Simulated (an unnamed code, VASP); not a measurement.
# Cross-check of SiC (Moissanite 3C) between VASP and the unnamed code

One calculation is typed for both programs; each brings its own data sets. How far apart do they land? The cell is taken from a series of runs on this material, whose earlier steps may have relaxed, scaled, displaced or heated it; both programs get it as it stands.

Program: the unnamed code. Level of theory: plane waves, with VASP 6.6.1 beside it; PBEsol. Results are calculated unless marked as measured.

## Step 1: Set-up

The structure is cubic, space group F-43m (No. 216). Conventional cell: a = 4.357 Å, b = 4.357 Å, c = 4.357 Å, α = 90.00°, β = 90.00°, γ = 90.00°. Nearest to Si lie 4 C at 1.89 Å. Nearest to C lie 4 Si at 1.89 Å. Farther neighbours are not listed.

## Step 2: VASP: zone-centre phonons, PBEsol

Second derivatives magnify differences that forces hide, and they need a tight electronic threshold.

Lines of VASP's logs that name or quote its potential files are left out.

The input, INCAR:

```
SYSTEM = SiC
PREC = Accurate
ENCUT = 600
EDIFF = 1E-08
NELM = 120
ISMEAR = 0
SIGMA = 0.01
LREAL = .FALSE.
ALGO = Normal
GGA = PS
NBANDS = 10
LORBIT = 11
LWAVE = .FALSE.
LCHARG = .FALSE.
ISIF = 2
IBRION = 8
LEPSILON = .TRUE.
LASPH = .TRUE.
GGA_COMPAT = .FALSE.
EFERMI = MIDGAP
KPAR = 2
```

The input, POSCAR:

```
SiC
1.0
    0.0000000000      2.1787476496      2.1787476496
    2.1787476496      0.0000000000      2.1787476496
    2.1787476496      2.1787476496      0.0000000000
Si C
1 1
Direct
    0.0000000000      0.0000000000      0.0000000000
    0.2500000000      0.2500000000      0.2500000000
```

The input, KPOINTS:

```
Automatic mesh
0
Gamma
10 10 10
0 0 0
```

PAW data sets: Si and C (PBE family, release 64).

The run is started by

```
mpirun -np 2 vasp_std
```

Numbers of over 12 decimals in the logs are rounded to 6 here.

What it wrote:

```text
[banner, memory and clock lines left out]
running    2 mpi-ranks, on    1 nodes
 distrk:  each k-point on    1 cores,    2 groups
 distr:  one band on    1 cores,    1 groups

 POSCAR found type information on POSCAR SiC
 POSCAR found :  2 types and       2 ions
|                                                                             |
|               ----> ADVICE to this user running VASP <----                  |
|                                                                             |
|     You enforced a specific xc type in the INCAR file but a different       |
|     [... a line on the potential file left out ...]
|     I HOPE YOU KNOW WHAT YOU ARE DOING!                                     |
|                                                                             |

 LDA part: xc-table for (Slater+PW92), standard interpolation
 POSCAR, INCAR and KPOINTS ok, starting setup
 FFT: planning ... GRIDC
 FFT: planning ... GRID_SOFT
 FFT: planning ... GRID
 WAVECAR not read
 entering main loop
       N       E                     dE             d eps       ncg     rms          rms(c)
DAV:   1     0.610665351074E+01    0.61067E+01   -0.45114E+03   974   0.775E+02
DAV:   2    -0.168924152930E+02   -0.22999E+02   -0.21932E+02  1262   0.120E+02
DAV:   3    -0.177101274984E+02   -0.81771E+00   -0.81557E+00  1104   0.195E+01
DAV:   4    -0.177138420392E+02   -0.37145E-02   -0.37142E-02  1098   0.162E+00
DAV:   5    -0.177138580754E+02   -0.16036E-04   -0.16036E-04  1072   0.981E-02    0.873E+00
DAV:   6    -0.159967105360E+02    0.17171E+01   -0.62727E+00   984   0.120E+01    0.391E+00
DAV:   7    -0.159306366102E+02    0.66074E-01   -0.36178E-01  1108   0.368E+00    0.176E+00
DAV:   8    -0.159162291356E+02    0.14407E-01   -0.21261E-02   982   0.100E+00    0.160E-01
DAV:   9    -0.159160605284E+02    0.16861E-03   -0.15211E-03  1140   0.221E-01    0.110E-01
DAV:  10    -0.159161044711E+02   -0.43943E-04   -0.11008E-04  1022   0.719E-02    0.234E-02
DAV:  11    -0.159161046629E+02   -0.19177E-06   -0.11445E-05  1076   0.201E-02    0.503E-03
DAV:  12    -0.159161049071E+02   -0.24422E-06   -0.54131E-07  1014   0.502E-03    0.545E-04
DAV:  13    -0.159161049384E+02   -0.31239E-07   -0.16147E-08   976   0.949E-04    0.797E-04
DAV:  14    -0.159161049407E+02   -0.23097E-08   -0.25889E-09   486   0.334E-04
   1 F= -.15916105E+02 E0= -.15916105E+02  d E =0.000000E+00
 Linear response reoptimize wavefunctions to high precision
DAV:   1    -0.159161049413E+02   -0.62005E-09   -0.27899E-10   598   0.127E-04
DAV:   2    -0.159161049413E+02    0.22737E-12   -0.23503E-11   492   0.386E-05
 Linear response G [H, r] |phi>, progress :
  Direction:   1
       N       E                     dE             d eps       ncg     rms
RMM:   1    -0.412409875662E+02   -0.41241E+02   -0.45321E+01  2400   0.437E+01
RMM:   2    -0.324927094510E+02    0.87483E+01   -0.18384E+00  1514   0.112E+01
RMM:   3    -0.325452062176E+02   -0.52497E-01    0.86579E-04  1562   0.107E+00
RMM:   4    -0.325471809477E+02   -0.19747E-02    0.26560E-03  1624   0.122E-01
RMM:   5    -0.325474472611E+02   -0.26631E-03    0.27167E-04  1635   0.161E-02
RMM:   6    -0.325474776476E+02   -0.30386E-04   -0.26179E-05  1697   0.287E-03
RMM:   7    -0.325474804082E+02   -0.27606E-05   -0.50747E-05  1579   0.113E-03
RMM:   8    -0.325474809866E+02   -0.57848E-06   -0.44673E-05  1346   0.893E-04
RMM:   9    -0.325474807276E+02    0.25907E-06   -0.54046E-05  1186   0.868E-04
RMM:  10    -0.325474788416E+02    0.18860E-05   -0.25796E-05  1055   0.858E-04
RMM:  11    -0.325474784506E+02    0.39101E-06   -0.29898E-05   895   0.855E-04
 Linear response G [H, r] |phi>, progress :
  Direction:   2
       N       E                     dE             d eps       ncg     rms
RMM:   1    -0.385133531780E+02   -0.38513E+02   -0.52627E+01  2397   0.413E+01
RMM:   2    -0.325699416194E+02    0.59434E+01   -0.12314E+00  1503   0.960E+00
RMM:   3    -0.326096807635E+02   -0.39739E-01    0.11525E-02  1550   0.872E-01
RMM:   4    -0.326118335355E+02   -0.21528E-02    0.28794E-03  1611   0.972E-02
RMM:   5    -0.326120965479E+02   -0.26301E-03    0.41690E-04  1632   0.129E-02
RMM:   6    -0.326121268060E+02   -0.30258E-04    0.11789E-04  1693   0.244E-03
RMM:   7    -0.326121301155E+02   -0.33095E-05    0.84592E-05  1543   0.107E-03
RMM:   8    -0.326121302865E+02   -0.17095E-06    0.80974E-05  1340   0.879E-04
RMM:   9    -0.326121301329E+02    0.15356E-06    0.73125E-05  1180   0.861E-04
RMM:  10    -0.326121294120E+02    0.72089E-06    0.64184E-05  1052   0.852E-04
RMM:  11    -0.326121298961E+02   -0.48405E-06    0.53033E-05   871   0.848E-04
 Linear response G [H, r] |phi>, progress :
  Direction:   3
       N       E                     dE             d eps       ncg     rms
RMM:   1    -0.257330910551E+02   -0.25733E+02    0.87262E+01  2274   0.423E+01
RMM:   2    -0.223193734397E+02    0.34137E+01   -0.21751E+00  1492   0.104E+01
RMM:   3    -0.223128591409E+02    0.65143E-02   -0.27613E-02  1533   0.102E+00
RMM:   4    -0.223123652925E+02    0.49385E-03   -0.31865E-04  1615   0.119E-01
RMM:   5    -0.223123634831E+02    0.18094E-05   -0.42136E-06  1606   0.163E-02
RMM:   6    -0.223123636798E+02   -0.19669E-06   -0.75124E-07  1649   0.291E-03
RMM:   7    -0.223123637391E+02   -0.59303E-07   -0.22936E-06  1495   0.106E-03
[...]
change of polarisation eV/A/(eV/A) component  3 :     0.081    -0.071     0.390
 dielectric tensor                  component  3 :     0.705    -0.618     4.410
 Linear response to external field, progress :
  Direction:   1
       N       E                     dE             d eps       ncg     rms          rms(c)
RMM:   1    -0.357482323644E+00   -0.35748E+00   -0.14414E+00  7805   0.254E+00
RMM:   2    -0.365892462235E+00   -0.84101E-02   -0.25112E-03  5462   0.354E-01    0.869E-01
RMM:   3    -0.357444428538E+00    0.84480E-02   -0.50000E-03  5493   0.422E-01    0.510E-01
RMM:   4    -0.369174076246E+00   -0.11730E-01   -0.59995E-03  5505   0.468E-01    0.824E-02
RMM:   5    -0.371983067637E+00   -0.28090E-02   -0.13941E-04  5544   0.873E-02    0.936E-03
RMM:   6    -0.372084960200E+00   -0.10189E-03   -0.13466E-06  5754   0.899E-03    0.473E-03
RMM:   7    -0.372148907514E+00   -0.63947E-04   -0.20164E-07  5669   0.379E-03    0.293E-04
RMM:   8    -0.372153377656E+00   -0.44701E-05   -0.68385E-09  6056   0.470E-04    0.128E-04
RMM:   9    -0.372152469880E+00    0.90778E-06   -0.28043E-09  5412   0.212E-04    0.244E-05
RMM:  10    -0.372152724035E+00   -0.25415E-06   -0.30138E-09  3578   0.532E-05    0.680E-06
 change of polarisation eV/A/(eV/A) component  1 :     0.698     0.188     0.117
 dielectric tensor                  component  1 :     7.108     1.647     1.026
 Linear response to external field, progress :
  Direction:   2
       N       E                     dE             d eps       ncg     rms          rms(c)
RMM:   1    -0.357482120248E+00   -0.35748E+00   -0.14414E+00  7805   0.254E+00
RMM:   2    -0.365892446131E+00   -0.84103E-02   -0.25110E-03  5460   0.354E-01    0.869E-01
RMM:   3    -0.357444139039E+00    0.84483E-02   -0.49983E-03  5490   0.422E-01    0.510E-01
RMM:   4    -0.369174172550E+00   -0.11730E-01   -0.59999E-03  5502   0.468E-01    0.824E-02
RMM:   5    -0.371982956309E+00   -0.28088E-02   -0.13948E-04  5547   0.873E-02    0.936E-03
RMM:   6    -0.372085024195E+00   -0.10207E-03   -0.13573E-06  5756   0.899E-03    0.473E-03
RMM:   7    -0.372148915208E+00   -0.63891E-04   -0.20408E-07  5661   0.379E-03    0.292E-04
RMM:   8    -0.372153392950E+00   -0.44777E-05   -0.72637E-09  6065   0.469E-04    0.127E-04
RMM:   9    -0.372152486617E+00    0.90633E-06   -0.34107E-09  5404   0.212E-04    0.255E-05
RMM:  10    -0.372152714107E+00   -0.22749E-06   -0.28755E-09  3509   0.521E-05    0.909E-06
 change of polarisation eV/A/(eV/A) component  2 :     0.156     0.698     0.131
 dielectric tensor                  component  2 :     1.363     7.108     1.148
 Linear response to external field, progress :
  Direction:   3
       N       E                     dE             d eps       ncg     rms          rms(c)
RMM:   1    -0.357482109056E+00   -0.35748E+00   -0.14414E+00  7805   0.254E+00
RMM:   2    -0.365892444789E+00   -0.84103E-02   -0.25109E-03  5462   0.354E-01    0.869E-01
RMM:   3    -0.357444263587E+00    0.84482E-02   -0.50003E-03  5493   0.422E-01    0.510E-01
RMM:   4    -0.369173973549E+00   -0.11730E-01   -0.59994E-03  5505   0.468E-01    0.824E-02
RMM:   5    -0.371983034270E+00   -0.28091E-02   -0.13940E-04  5547   0.873E-02    0.936E-03
RMM:   6    -0.372084978562E+00   -0.10194E-03   -0.13451E-06  5754   0.899E-03    0.473E-03
RMM:   7    -0.372148905157E+00   -0.63927E-04   -0.20295E-07  5662   0.379E-03    0.292E-04
RMM:   8    -0.372153386659E+00   -0.44815E-05   -0.67649E-09  6047   0.469E-04    0.127E-04
RMM:   9    -0.372152480171E+00    0.90649E-06   -0.31807E-09  5405   0.212E-04    0.255E-05
RMM:  10    -0.372152707124E+00   -0.22695E-06   -0.19228E-09  3507   0.521E-05    0.913E-06
 change of polarisation eV/A/(eV/A) component  3 :     0.127     0.179     0.698
 dielectric tensor                  component  3 :     1.111     1.562     7.108
 Linear response DOF=           2
 Linear response progress:
  Degree of freedom:   1/  2
       N       E                     dE             d eps       ncg     rms          rms(c)
RMM:   1    -0.159160010761E-01   -0.15916E-01   -0.67977E-03  8133   0.848E-01
RMM:   2    -0.139070204015E-01    0.20090E-02   -0.67642E-04  5274   0.187E-01    0.126E-01
RMM:   3    -0.137794299756E-01    0.12759E-03    0.58335E-05  5381   0.465E-02    0.717E-02
RMM:   4    -0.138209160479E-01   -0.41486E-04    0.58207E-05  5386   0.475E-02    0.838E-03
RMM:   5    -0.138148774028E-01    0.60386E-05    0.17390E-06  5500   0.844E-03    0.159E-03
RMM:   6    -0.138119554646E-01    0.29219E-05    0.16716E-06  5562   0.939E-04    0.703E-04
RMM:   7    -0.138105570609E-01    0.13984E-05    0.97082E-07  5610   0.302E-04    0.801E-05
RMM:   8    -0.138107351628E-01   -0.17810E-06    0.37239E-08  5803   0.705E-05    0.169E-05
RMM:   9    -0.138107597471E-01   -0.24584E-07    0.38201E-08  5882   0.367E-05    0.551E-06
RMM:  10    -0.138107461331E-01    0.13614E-07    0.39994E-08  5494   0.250E-05    0.102E-06
RMM:  11    -0.138107505055E-01   -0.43724E-08    0.20642E-08  3586   0.222E-05    0.108E-07
 first order change of Fermi-energy  -0.15772E+01
 force on displaced ion       1 direction 1 : -19.181  -0.000  -0.000
 Born effective charge ion    1 direction 1 :   2.700   0.000   0.000
 Linear response progress:
  Degree of freedom:   2/  2
       N       E                     dE             d eps       ncg     rms          rms(c)
RMM:   1    -0.125800520439E+00   -0.12580E+00    0.63098E-02  7507   0.204E+00
RMM:   2    -0.123393552023E+00    0.24070E-02   -0.21666E-03  5238   0.391E-01    0.195E-01
RMM:   3    -0.123524166186E+00   -0.13061E-03   -0.66134E-04  5161   0.163E-01    0.967E-02
RMM:   4    -0.124545807009E+00   -0.10216E-02   -0.51800E-04  5182   0.138E-01    0.184E-02
RMM:   5    -0.124528788260E+00    0.17019E-04   -0.36971E-06  5470   0.207E-02    0.170E-03
RMM:   6    -0.124535228370E+00   -0.64401E-05    0.72081E-08  5661   0.222E-03    0.882E-04
RMM:   7    -0.124530359177E+00    0.48692E-05    0.17773E-07  5635   0.597E-04    0.807E-05
RMM:   8    -0.124530997706E+00   -0.63853E-06   -0.26935E-09  5699   0.130E-04    0.269E-05
RMM:   9    -0.124530925455E+00    0.72251E-07   -0.15515E-08  5938   0.667E-05    0.310E-06
RMM:  10    -0.124530934688E+00   -0.92336E-08   -0.20397E-08  5862   0.414E-05    0.176E-06
 first order change of Fermi-energy   0.15776E+01
 force on displaced ion       2 direction 1 : -19.182   0.000   0.000
 Born effective charge ion    2 direction 1 :  -2.709   0.000   0.000
 Born effective charges drift removed
 Linear response finished
```

OUTCAR, selected parts (step 2):

```text
ion  position               nearest neighbor table
   1  0.000  0.000  0.000-   2 1.89   2 1.89   2 1.89   2 1.89
   2  0.250  0.250  0.250-   1 1.89   1 1.89   1 1.89   1 1.89

  LATTYP: Found a face centered cubic cell.
 ALAT       =     4.3574952992

 Subroutine GETGRP returns: Found 24 space group operations
 (whereof 24 operations were pure point group operations)

The static configuration has the point symmetry T_d .

 Found     47 irreducible k-points:

   k-points           NKPTS =     47   k-points in BZ     NKDIM =     47   number of bands    NBANDS=     10

   dimension x,y,z NGX =    28 NGY =   28 NGZ =   28
   dimension x,y,z NGXF=    56 NGYF=   56 NGZF=   56

   ENCUT  =  600.0 eV  44.10 Ry    6.64 a.u.   6.15  6.15  6.15*2*pi/ulx,y,z

   NELECT =       8.0000    total number of electrons

 k-points in reciprocal lattice and weights: Automatic mesh
   0.00000000  0.00000000  0.00000000       0.001
   0.10000000  0.00000000  0.00000000       0.008
   0.20000000  0.00000000  0.00000000       0.008
   0.30000000  0.00000000  0.00000000       0.008
   0.40000000  0.00000000  0.00000000       0.008
   0.50000000  0.00000000  0.00000000       0.004
   0.10000000  0.10000000  0.00000000       0.006
   0.20000000  0.10000000  0.00000000       0.024
   0.30000000  0.10000000  0.00000000       0.024
[...]
-0.30000000  0.40000000  0.20000000       0.024
  -0.30000000  0.50000000  0.20000000       0.012

 average (electrostatic) potential at core
       1 -80.1113       2 -44.9533

  Total        0.0150983      0.0150983      0.0150983     -0.0000000      0.0000000      0.0000000
  in kB        1.1694638      1.1694638      1.1694638     -0.0000000      0.0000000      0.0000000
  external PRESSURE =       1.1694638 kB  Pullay stress =       0.0000000 kB

  energy-cutoff  :      600.00
  volume of cell :       20.68
      direct lattice vectors                 reciprocal lattice vectors
     0.000000000  2.178747650  2.178747650    -0.229489634  0.229489634  0.229489634
     2.178747650  0.000000000  2.178747650     0.229489634 -0.229489634  0.229489634
     2.178747650  2.178747650  0.000000000     0.229489634  0.229489634 -0.229489634

 POSITION                                       TOTAL-FORCE (eV/Angst)
 -----------------------------------------------------------------------------------
      0.00000      0.00000      0.00000         0.000000      0.000000     -0.000000
      1.08937      1.08937      1.08937        -0.000000     -0.000000      0.000000
 -----------------------------------------------------------------------------------
    total drift:                               -0.000000     -0.000000     -0.000000

 MACROSCOPIC STATIC DIELECTRIC TENSOR (including local field effects in DFT)
 ------------------------------------------------------
           7.108045     0.000000    -0.000000
           0.000000     7.108045     0.000000
           0.000000     0.000000     7.108045
 ------------------------------------------------------

 PIEZOELECTRIC TENSOR (including local field effects)  for field in x, y, z        (C/m^2)
          XX          YY          ZZ          XY          YZ          ZX
  --------------------------------------------------------------------------------
  x     0.00000     0.00000     0.00000     0.00000    -0.98754     0.00000
  y    -0.00000     0.00000    -0.00000     0.00000     0.00000    -0.98754
  z     0.00000    -0.00000    -0.00000    -0.98754     0.00000     0.00000

 BORN EFFECTIVE CHARGES (including local field effects) (in |e|, cummulative output)
 ---------------------------------------------------------------------------------
 ion    1
    1     2.70363     0.00000    -0.00000
    2     0.00000     2.70363     0.00000
    3    -0.00000    -0.00000     2.70363
 ion    2
    1    -2.70363    -0.00000     0.00000
    2     0.00000    -2.70363    -0.00000
    3     0.00000     0.00000    -2.70363

 Eigenvectors and eigenvalues of the dynamical matrix
 ----------------------------------------------------

   1 f  =   23.605916 THz   148.320344 2PiTHz  787.408597 cm-1    97.626180 meV
             X         Y         Z           dx          dy          dz
      0.000000  0.000000  0.000000     0.000000    0.000000   -0.547301
      1.089374  1.089374  1.089374     0.000000    0.000000    0.836936

   2 f  =   23.605916 THz   148.320344 2PiTHz  787.408597 cm-1    97.626180 meV
             X         Y         Z           dx          dy          dz
      0.000000  0.000000  0.000000    -0.406070    0.366941    0.000000
      1.089374  1.089374  1.089374     0.620965   -0.561128    0.000000

   3 f  =   23.605916 THz   148.320344 2PiTHz  787.408597 cm-1    97.626180 meV
             X         Y         Z           dx          dy          dz
      0.000000  0.000000  0.000000    -0.366941   -0.406070    0.000000
      1.089374  1.089374  1.089374     0.561128    0.620965    0.000000

   4 f/i=    0.000457 THz     0.002869 2PiTHz    0.015233 cm-1     0.001889 meV
             X         Y         Z           dx          dy          dz
      0.000000  0.000000  0.000000     0.788493    0.280608    0.000000
      1.089374  1.089374  1.089374     0.515622    0.183499    0.000000

   5 f/i=    0.000457 THz     0.002869 2PiTHz    0.015233 cm-1     0.001889 meV
             X         Y         Z           dx          dy          dz
      0.000000  0.000000  0.000000     0.000000    0.000000    0.836936
      1.089374  1.089374  1.089374     0.000000    0.000000    0.547301

   6 f/i=    0.000457 THz     0.002869 2PiTHz    0.015233 cm-1     0.001889 meV
             X         Y         Z           dx          dy          dz
      0.000000  0.000000  0.000000    -0.280608    0.788493    0.000000
      1.089374  1.089374  1.089374    -0.183499    0.515622    0.000000

 MACROSCOPIC STATIC DIELECTRIC TENSOR IONIC CONTRIBUTION
 ------------------------------------------------------
           3.333680    -0.000000     0.000000
          -0.000000     3.333680    -0.000000
           0.000000    -0.000000     3.333680
 ------------------------------------------------------

 ELASTIC MODULI CONTR FROM IONIC RELAXATION (kBar)
 Direction    XX          YY          ZZ          XY          YZ          ZX
 --------------------------------------------------------------------------------
 XX          -0.0000      0.0000      0.0000      0.0000      0.0000     -0.0000
 YY           0.0000     -0.0000     -0.0000      0.0000     -0.0000      0.0000
 ZZ           0.0000     -0.0000     -0.0000      0.0000     -0.0000      0.0000
 XY           0.0000      0.0000      0.0000   -269.8932     -0.0000     -0.0000
 YZ           0.0000     -0.0000     -0.0000     -0.0000   -269.8932      0.0000
 ZX          -0.0000      0.0000      0.0000     -0.0000      0.0000   -269.8932
 --------------------------------------------------------------------------------

 PIEZOELECTRIC TENSOR IONIC CONTR  for field in x, y, z        (C/m^2)
          XX          YY          ZZ          XY          YZ          ZX
  --------------------------------------------------------------------------------
  x    -0.00000     0.00000     0.00000     0.00000     0.89255    -0.00000
  y     0.00000    -0.00000    -0.00000     0.00000    -0.00000     0.89255
  z    -0.00000     0.00000    -0.00000     0.89255     0.00000    -0.00000
```

(Continued in part 2 of 2.)

[Lines on the potential files, build, host, timing and source positions are cut from VASP's logs without a mark.]

[Logs are printed without paths, hosts, clocks, repeated set-up lines and the standing remarks that a program may print on its own settings, such as how far it seeks lower states.]

[Hosts, paths, dates, database ids (printed as entryN), source tags and the programs' standing remarks are cut or masked in the printed files.]

[VASP runs that did not converge can be left out without a line of their own.]
